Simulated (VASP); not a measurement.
HoCoC, 3 atoms in the cell. Symmetry: P4/mmm, No. 123, tetragonal system. Conventional cell: a = 3.529 Å, b = 3.529 Å, c = 3.601 Å, α = 90.00°, β = 90.00°, γ = 90.00°. Ho (site symmetry 4/mmm) has 4 C at 2.50 Å as nearest neighbours. Around Co (site symmetry 4/mmm) lie 2 C at 1.80 Å. Around C (site symmetry 4/mmm) lie 2 Co at 1.80 Å. The cell comes from a database or a generator and needn't be the stable form of this composition.

```yaml
Program: VASP 6.6.1
Task: single point
Functional: PBE
Potentials_or_basis: VASP PAW PBE potentials, release 64 (Ho, Co, C)
Cutoff: 520 eV
k_mesh: 8 × 8 × 7
Occupations: fermi-dirac, width 0.05 eV
Spin: collinear spin, ferromagnetic start
Starting_moments: "[4.0, 2.0, 0.0] μB"
Further_INCAR_settings: ALGO = Normal; EDIFF = 1e-07; NBANDS = 28
```

Potentials or basis: VASP PAW PBE potentials, release 64 (Ho, Co, C).

Launch:

```sh
$ cat potpaw_PBE.64/Ho/POTCAR potpaw_PBE.64/Co/POTCAR potpaw_PBE.64/C/POTCAR > POTCAR
$ mpirun -np 1 vasp_std > vasp.out
```

Hardware: 1 thread of Intel(R) Xeon(R) Platinum 8488C (Sapphire Rapids) (shared host).

**Question.** Estimate the wall time of this run.

**Answer.** It took 7.1 min on 1 thread of Intel(R) Xeon(R) Platinum 8488C (Sapphire Rapids), with other jobs on the host, peak memory 0.28 GiB. Counts: scf iterations 36, k points 60.
